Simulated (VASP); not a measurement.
Write the native input for VASP 6.6.1 that does the following.

| Property | Result |
| --- | --- |
| Task | single point |
| Functional | PBE |
| Potentials or basis | VASP PAW PBE potentials, release 64 (Ti_sv, Mo_sv) |
| Cutoff | 520 eV |
| k mesh | 6 × 6 × 4 |
| Occupations | gaussian, width 0.1 eV |
| Spin | no spin polarisation |
| Dipole correction | no |
| Further INCAR settings | ALGO = Fast; EDIFF = 1e-06; NBANDS = 20 |

The structure of TiMo lies in POSCAR:

```
TiMo
1.0
    1.5935720000     -2.3604228448      0.0000000000
    1.5935720000      2.3604228448      0.0000000000
    0.0000000000      0.0000000000      4.2507215034
Ti Mo
1 1
Direct
    0.5000000000      0.5000000000      0.5000000000
    0.0000000000      0.0000000000      0.0000000000
```

The cell comes from a database or a generator and needn't be the stable form of this composition.

One way to write it, as run:

INCAR

```
SYSTEM = TiMo
ALGO = Fast
EDIFF = 1E-6
ENCUT = 520
GGA = PE
ISIF = 2
ISMEAR = 0
LASPH = .TRUE.
LCHARG = .FALSE.
LREAL = .FALSE.
LWAVE = .FALSE.
NBANDS = 20
NELM = 100
PREC = Accurate
SIGMA = 0.1
```

KPOINTS

```
k-points
0
G
  6 6 4
  0 0 0
```

Potentials or basis: VASP PAW PBE potentials, release 64 (Ti_sv, Mo_sv).

The run is started by

```console
$ cat potpaw_PBE.64/Ti_sv/POTCAR potpaw_PBE.64/Mo_sv/POTCAR > POTCAR
$ mpirun -np 1 vasp_std > vasp.out
```

Results of the run:

- Pressure: -0.2 GPa
- Band gap on the k mesh: none (metal or under the smearing width)

Caveat: the k mesh is coarse (spacing up to 0.40 Å⁻¹), so the values aren't converged.

Run time: 24 s on 1 thread of Intel(R) Xeon(R) Platinum 8559C (Emerald Rapids) (shared host), peak memory 0.16 GiB.
